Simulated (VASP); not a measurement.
# CrCuSe2 (R3m) in VASP: electric field gradients with LDA

Aim: the electric field gradients of CrCuSe2 with LDA.

All numbers are computed with VASP 6.6.1; they aren't measurements. Logs are shortened: lines on timing, memory, paths and dates and some standing lists are left out, and cuts for length are marked.

### 1 The cell of the first run

The structure is trigonal, space group R3m (No. 160). Conventional cell: a = 3.676 Å, b = 3.676 Å, c = 19.370 Å, α = 90.00°, β = 90.00°, γ = 120.00°. Se (site symmetry 3m) has 3 Cu at 2.54 Å and 3 Cr at 2.54 Å within 3.3 Å. Se (site symmetry 3m) has 1 Cu at 2.27 Å and 3 Cr at 2.54 Å within 3.0 Å. Cu (site symmetry 3m) has 4 Se at 2.27 to 2.54 Å and 1 Cr at 2.79 Å within 3.0 Å. Cr (site symmetry 3m) has 6 Se at 2.54 Å and 1 Cu at 2.79 Å within 3.4 Å.

### 2 Electric field gradients, LDA, collinear spin, ferromagnetic start

File INCAR:

```
  PREC = Accurate
  ENCUT = 520
  EDIFF = 1E-8
  ISMEAR = -1
  SIGMA = 0.01
  LREAL = F
  LASPH = T
  NELM = 150
  ALGO = Normal
  ISIF = 2
  LWAVE = F
  LCHARG = F
  ISPIN = 2
  MAGMOM = 0 0 0 3
  LORBIT = 11
  LMAXMIX = 4
  LEFG = T
  NBANDS = 30
```

File KPOINTS:

```
regular mesh
0
Gamma
  6 6 6
```

File POSCAR:

```
CrCuSe2
1.0
    1.8380000000      1.0611697948      6.4566666667
   -1.8380000000      1.0611697948      6.4566666667
    0.0000000000     -2.1223395895      6.4566666667
Se Cu Cr
2 1 1
Direct
    0.2610000000      0.2610000000      0.2610000000
    0.7390000000      0.7390000000      0.7390000000
    0.8560000000      0.8560000000      0.8560000000
    0.0000000000      0.0000000000      0.0000000000
```

Potentials or basis: VASP PAW LDA potentials, release 64 (Se, Cu, Cr_pv).

Started as:

```
> cat potpaw_LDA.64/Se/POTCAR potpaw_LDA.64/Cu/POTCAR potpaw_LDA.64/Cr_pv/POTCAR > POTCAR
> mpirun -np 1 vasp_std > vasp.out
```

OUTCAR:

```text
PREC = Accurate
   ENCUT = 520
   EDIFF = 1E-8
   ISMEAR = -1
   LREAL = F
   LASPH = T
   NELM = 150
   ISIF = 2
   ISPIN = 2
   LORBIT = 11

 ion  position               nearest neighbor table
   1  0.261  0.261  0.261-   3 2.54   3 2.54   3 2.54   4 2.54   4 2.54   4 2.54
   2  0.739  0.739  0.739-   3 2.27   4 2.54   4 2.54   4 2.54
   3  0.856  0.856  0.856-   2 2.27   1 2.54   1 2.54   1 2.54   4 2.79
   4  0.000  0.000  0.000-   2 2.54   1 2.54   2 2.54   2 2.54   1 2.54   1 2.54   3 2.79

  LATTYP: Found a trigonal (rhomboedric) cell.
 ALAT       =     6.7965336590
 COS(alpha) =     0.8537330971

  Lattice vectors:

 A1 = (   1.8380000000,   1.0611697948,   6.4566666667)
 A2 = (  -1.8380000000,   1.0611697948,   6.4566666667)
 A3 = (   0.0000000000,  -2.1223395895,   6.4566666667)

Analysis of symmetry for initial positions (statically):
=====================================================================
 Subroutine PRICEL returns:
 Original cell was already a primitive cell.

 Routine SETGRP: Setting up the symmetry group for a
 trigonal (rhombohedral) supercell.

 Subroutine GETGRP returns: Found  6 space group operations
 (whereof  6 operations were pure point group operations)
 out of a pool of 12 trial point group operations.

The static configuration has the point symmetry C_3v.

Analysis of symmetry for dynamics (positions and initial velocities):
=====================================================================
 Subroutine PRICEL returns:
 Original cell was already a primitive cell.

 Routine SETGRP: Setting up the symmetry group for a
 trigonal (rhombohedral) supercell.

 Subroutine GETGRP returns: Found  6 space group operations
 (whereof  6 operations were pure point group operations)
 out of a pool of 12 trial point group operations.

The dynamic configuration has the point symmetry C_3v.

Analysis of structural, dynamic, and magnetic symmetry:
=====================================================================
 Subroutine PRICEL returns:
 Original cell was already a primitive cell.

 Routine SETGRP: Setting up the symmetry group for a
 trigonal (rhombohedral) supercell.

 Subroutine GETGRP returns: Found  6 space group operations
 (whereof  6 operations were pure point group operations)
 out of a pool of 12 trial point group operations.

The overall configuration has the point symmetry C_3v.

 Subroutine INISYM returns: Found  6 space group operations
 (whereof  6 operations are pure point group operations),
 and found     1 'primitive' translations

----------------------------------------------------------------------------------------

                                     Primitive cell

  volume of cell :      75.5597

  direct lattice vectors                    reciprocal lattice vectors
     1.838000000  1.061169795  6.456666667     0.272034820  0.157059377  0.051626226
    -1.838000000  1.061169795  6.456666667    -0.272034820  0.157059377  0.051626226
     0.000000000 -2.122339590  6.456666667     0.000000000 -0.314118754  0.051626226

  length of vectors
     6.796533659  6.796533659  6.796533659     0.318332937  0.318332937  0.318332937

  position of ions in fractional coordinates (direct lattice)
     0.261000000  0.261000000  0.261000000
     0.739000000  0.739000000  0.739000000
     0.856000000  0.856000000  0.856000000
     0.000000000  0.000000000  0.000000000

  ion indices of the primitive-cell ions
   primitive index   ion index
                 1           1
                 2           2
                 3           3
                 4           4

----------------------------------------------------------------------------------------

 KPOINTS: regular mesh

Automatic generation of k-mesh.
 Grid dimensions read from file:
 generate k-points for:    6    6    6

 Generating k-lattice:

  Cartesian coordinates                     Fractional coordinates (reciprocal lattice)
     0.045339137  0.026176563  0.008604371     0.166666667  0.000000000  0.000000000
    -0.045339137  0.026176563  0.008604371     0.000000000  0.166666667  0.000000000
     0.000000000 -0.052353126  0.008604371    -0.000000000 -0.000000000  0.166666667

  Length of vectors
     0.053055489  0.053055489  0.053055489

  Shift w.r.t. Gamma in fractional coordinates (k-lattice)
     0.000000000  0.000000000  0.000000000

 Subroutine IBZKPT returns following result:
 ===========================================

 Found     32 irreducible k-points:

 Following reciprocal coordinates:
            Coordinates               Weight
  0.000000  0.000000  0.000000      1.000000
  0.166667  0.000000 -0.000000      6.000000
  0.333333 -0.000000 -0.000000      6.000000
  0.500000 -0.000000 -0.000000      3.000000
  0.166667  0.166667 -0.000000      6.000000
  0.333333  0.166667 -0.000000     12.000000
[... 16 lines left out ...]
  0.500000  0.500000  0.166667      6.000000
 -0.333333  0.500000  0.166667     12.000000
 [... further k-points ...]
   k-points           NKPTS =     32   k-points in BZ     NKDIM =     32   number of bands    NBANDS=     30
   number of dos      NEDOS =    301   number of ions     NIONS =      4
   total plane-waves  NPLWV = 157464
   dimension x,y,z NGX =    54 NGY =   54 NGZ =   54
   dimension x,y,z NGXF=   108 NGYF=  108 NGZF=  108
   ions per type =               2   1   1
   NGX,Y,Z   is equivalent  to a cutoff of  13.21, 13.21, 13.21 a.u.
   NGXF,Y,Z  is equivalent  to a cutoff of  26.42, 26.42, 26.42 a.u.
 SYSTEM =  unknown system
   PREC   = accura    normal or accurate (medium, high low for compatibility)
   ISTART =      0    job   : 0-new  1-cont  2-samecut
   ICHARG =      2    charge: 1-file 2-atom 10-const
   ISPIN  =      2    spin polarized calculation?
   LNONCOLLINEAR =      F non collinear calculations
   LSORBIT =      F    spin-orbit coupling
   LASPH  =      T    aspherical Exc in radial PAW
   ENCUT  =  520.0 eV  38.22 Ry    6.18 a.u.  12.64 12.64 12.64*2*pi/ulx,y,z
   NELM   =    150;   NELMIN=  2; NELMDL= -5     # of ELM steps
   EDIFF  = 0.1E-07   stopping-criterion for ELM
   LREAL  =      F    real-space projection
   EDIFFG = 0.1E-06   stopping-criterion for IOM
   NSW    =      0    number of steps for IOM
   IBRION =     -1    ionic relax: 0-MD 1-quasi-New 2-CG
   NFREE  =      0    steps in history (QN), initial steepest desc. (CG)
   ISIF   =      2    stress and relaxation
   ISYM   =      2    0-nonsym 1-usesym 2-fastsym
   POTIM  = 0.5000    time-step for ionic-motion
   TEBEG  =    0.0;   TEEND  =   0.0 temperature during run
   PSTRESS=    0.0 pullay stress
   NELECT =      35.0000    total number of electrons
   NUPDOWN=      -1.0000    fix difference up-down
   EMIN   =  10.00;   EMAX   =-10.00  energy-range for DOS
   EFERMI =   0.00;   METHOD = LEGACY
   ISMEAR =    -1;   SIGMA  =   0.01  broadening in eV -4-tet -1-fermi 0-gaus
   EFERMI_NEDOS =   21; number of points for ismear=-14 and -15
   IALGO  =     38    algorithm
   IMIX   =      4    mixing-type and parameters
     AMIX     =   0.40;   BMIX     =  1.00
     AMIX_MAG =   1.60;   BMIX_MAG =  1.00
  volume/ion in A,a.u.               =      18.89       127.48
  Fermi-wavevector in a.u.,A,eV,Ry     =   1.266682  2.393681 21.830312  1.604483
  Thomas-Fermi vector in A             =   2.399870
   LORBIT       =     11    0 simple, 1 ext, 2 COOP (PROOUT), +10 PAW based schemes
   GGA     = CA    functional components
   LHFCALC =     F    Hartree Fock is set to
   AEXX    =    0.0000 exact exchange contribution
   IVDW    =     0    specifies the selected vdW correction
   LEPSILON=     F    determine dielectric tensor
   LRPA    =     F    only Hartree local field effects (RPA)
 spin polarized calculation
  energy-cutoff  :      520.00
  volume of cell :       75.56
 maximum number of plane-waves:      2050
 NGX is ok and might be reduce to    54
   NGX = 25   NGY = 25   NGZ = 25

 number of electron      34.9999999 magnetization       2.9965334

 Free energy of the ion-electron system (eV)
  ---------------------------------------------------
  ext. energy  EPLUGINS =         0.00000000
  ---------------------------------------------------
  free energy    TOTEN  =       -24.45506239 eV

  energy without entropy =      -24.45484460  energy(sigma->0) =      -24.45495350

 E-fermi :   5.2956     XC(G=0): -10.7189

 val. band max:        5.2922645766   @ k =   0.5000   0.5000  -0.0000
 cond. band min:       5.3035507022   @ k =   0.0000   0.0000   0.0000
 fundamental gap:      0.0112861256
 Fermi energy:         5.2956387745

 spin component 1

 k-point     1 :       0.0000    0.0000    0.0000
  band No.  band energies     occupation
      1     -38.6220      1.00000
      2     -38.6006      1.00000
      3     -38.6006      1.00000
      4      -9.4415      1.00000
      5      -7.9868      1.00000
      6      -1.3438      1.00000
[... 757 lines left out ...]
     28      14.4287      0.00000
     29      15.2231      0.00000

 [... further k-points ...]

 spin component 2

 k-point     1 :       0.0000    0.0000    0.0000
  band No.  band energies     occupation
      1     -36.0271      1.00000
      2     -35.9286      1.00000
      3     -35.9286      1.00000
      4      -9.3705      1.00000
      5      -7.9868      1.00000
      6      -1.1253      1.00000
[... 757 lines left out ...]
     28      14.6754      0.00000
     29      15.4799      0.00000

 [... further k-points ...]

 [bands above 29 left out]

------------------------ aborting loop because EDIFF is reached ----------------------------------------

  FORCE on cell =-STRESS in cart. coord.  units (eV):
  Direction    XX          YY          ZZ          XY          YZ          ZX
  --------------------------------------------------------------------------------------
  -------------------------------------------------------------------------------------
  Total       -2.4171982     -2.4171982     -3.2524722      0.0000000     -0.0000000      0.0000000
  in kB      -51.2545985    -51.2545985    -68.9658623      0.0000000     -0.0000000      0.0000000
  external PRESSURE =     -57.1583531 kB  Pullay stress =       0.0000000 kB

 VOLUME and BASIS-vectors are now :
 -----------------------------------------------------------------------------
  energy-cutoff  :      520.00
  volume of cell :       75.56
      direct lattice vectors                 reciprocal lattice vectors
     1.838000000  1.061169795  6.456666667     0.272034820  0.157059377  0.051626226
    -1.838000000  1.061169795  6.456666667    -0.272034820  0.157059377  0.051626226
     0.000000000 -2.122339590  6.456666667     0.000000000 -0.314118754  0.051626226

 POSITION                                       TOTAL-FORCE (eV/Angst)
 -----------------------------------------------------------------------------------
      0.00000      0.00000      5.05557         0.000000     -0.000000     -0.435682
      0.00000      0.00000     14.31443         0.000000     -0.000000     -0.863567
      0.00000      0.00000     16.58072         0.000000      0.000000      0.648968
      0.00000      0.00000      0.00000         0.000000      0.000000      0.650281
 -----------------------------------------------------------------------------------
    total drift:                                0.000000      0.000000      0.000805

  FREE ENERGIE OF THE ION-ELECTRON SYSTEM (eV)
  ---------------------------------------------------
  free  energy   TOTEN  =       -24.4550623948 eV

  energy  without entropy=      -24.4548446039  energy(sigma->0) =      -24.45495350

 Electric field gradients (V/A^2)
---------------------------------------------------------------------
 ion       V_xx      V_yy      V_zz      V_xy      V_xz      V_yz
---------------------------------------------------------------------
   1       9.193     9.193   -18.386    -0.000    -0.000    -0.000
   2     -15.684   -15.684    31.368    -0.000    -0.000    -0.000
   3      22.831    22.831   -45.662    -0.000    -0.000    -0.000
   4      -2.257    -2.257     4.514     0.000     0.000    -0.000
---------------------------------------------------------------------

 Electric field gradients after diagonalization (V/A^2)
 (convention: |V_zz| > |V_xx| > |V_yy|)
----------------------------------------------------------------------
 ion       V_xx      V_yy      V_zz     asymmetry (V_yy - V_xx)/ V_zz
----------------------------------------------------------------------
   1       9.193     9.193   -18.386       0.000
   2     -15.684   -15.684    31.368       0.000
   3      22.831    22.831   -45.662       0.000
   4      -2.257    -2.257     4.514       0.000
----------------------------------------------------------------------

           NMR quadrupolar parameters

 Cq : quadrupolar parameter    Cq=e*Q*V_zz/h
 eta: asymmetry parameters     (V_yy - V_xx)/ V_zz
 Q  : nuclear electric quadrupole moment in mb (millibarn)
----------------------------------------------------------------------
 ion       Cq(MHz)       eta       Q (mb)
----------------------------------------------------------------------
   1      -0.044       0.000       1.000
   2       0.076       0.000       1.000
   3      -0.110       0.000       1.000
   4       0.011       0.000       1.000
----------------------------------------------------------------------

 total charge

# of ion       s       p       d       tot
------------------------------------------
    1        1.443   2.389   0.058   3.890
    2        1.444   2.388   0.049   3.880
    3        0.377   0.305   9.274   9.957
    4        0.270   6.244   4.134  10.648
--------------------------------------------------
tot          3.534  11.326  13.515  28.375

 magnetization (x)

# of ion       s       p       d       tot
------------------------------------------
    1        0.001  -0.028   0.010  -0.017
    2       -0.003  -0.078   0.010  -0.070
    3        0.005   0.002   0.005   0.013
    4        0.036   0.028   2.804   2.867
--------------------------------------------------
tot          0.039  -0.076   2.829   2.793
```

Run time: 12 min. Hardware: 1 thread of AMD EPYC 7R43 (Zen 3), shared host; peak memory 0.34 GiB.

Results:

```yaml
Free_energy: -24.4551 eV
Pressure: -5.7 GPa
Largest_force: 0.864 eV/Å
Band_gap_on_the_k_mesh: zero (filled and empty bands overlap)
Net_moment: 3.00 μB per cell
Site_moments: Se -0.02, -0.07; Cu +0.01; Cr +2.87 μB
Valence_electrons_inside_the_program's_atomic_spheres: Se 3.89, 3.88; Cu 9.96; Cr 10.65
```

Forces in eV/Å, atoms in the order of the input:
```
Se   0.000  0.000 -0.436
Se   0.000  0.000 -0.864
Cu   0.000  0.000  0.649
Cr   0.000  0.000  0.650
```

Stress tensor (GPa, compression positive):
```
-5.13  0.00  0.00
 0.00 -5.13  0.00
 0.00  0.00 -6.90
```

Electric field gradients, principal values (V/Å²):
| atom | least | middle | greatest (by size) |
| --- | --- | --- | --- |
| 1 Se | 9.193 | 9.193 | -18.386 |
| 2 Se | -15.684 | -15.684 | 31.368 |
| 3 Cu | 22.831 | 22.831 | -45.662 |
| 4 Cr | -2.257 | -2.257 | 4.514 |

Caveat: without QUAD_EFG the Cq values of the log hold for a quadrupole moment of 1 mb, not for the nuclei; only a ferromagnetic start was run, and an antiferromagnetic order may lie lower in energy.
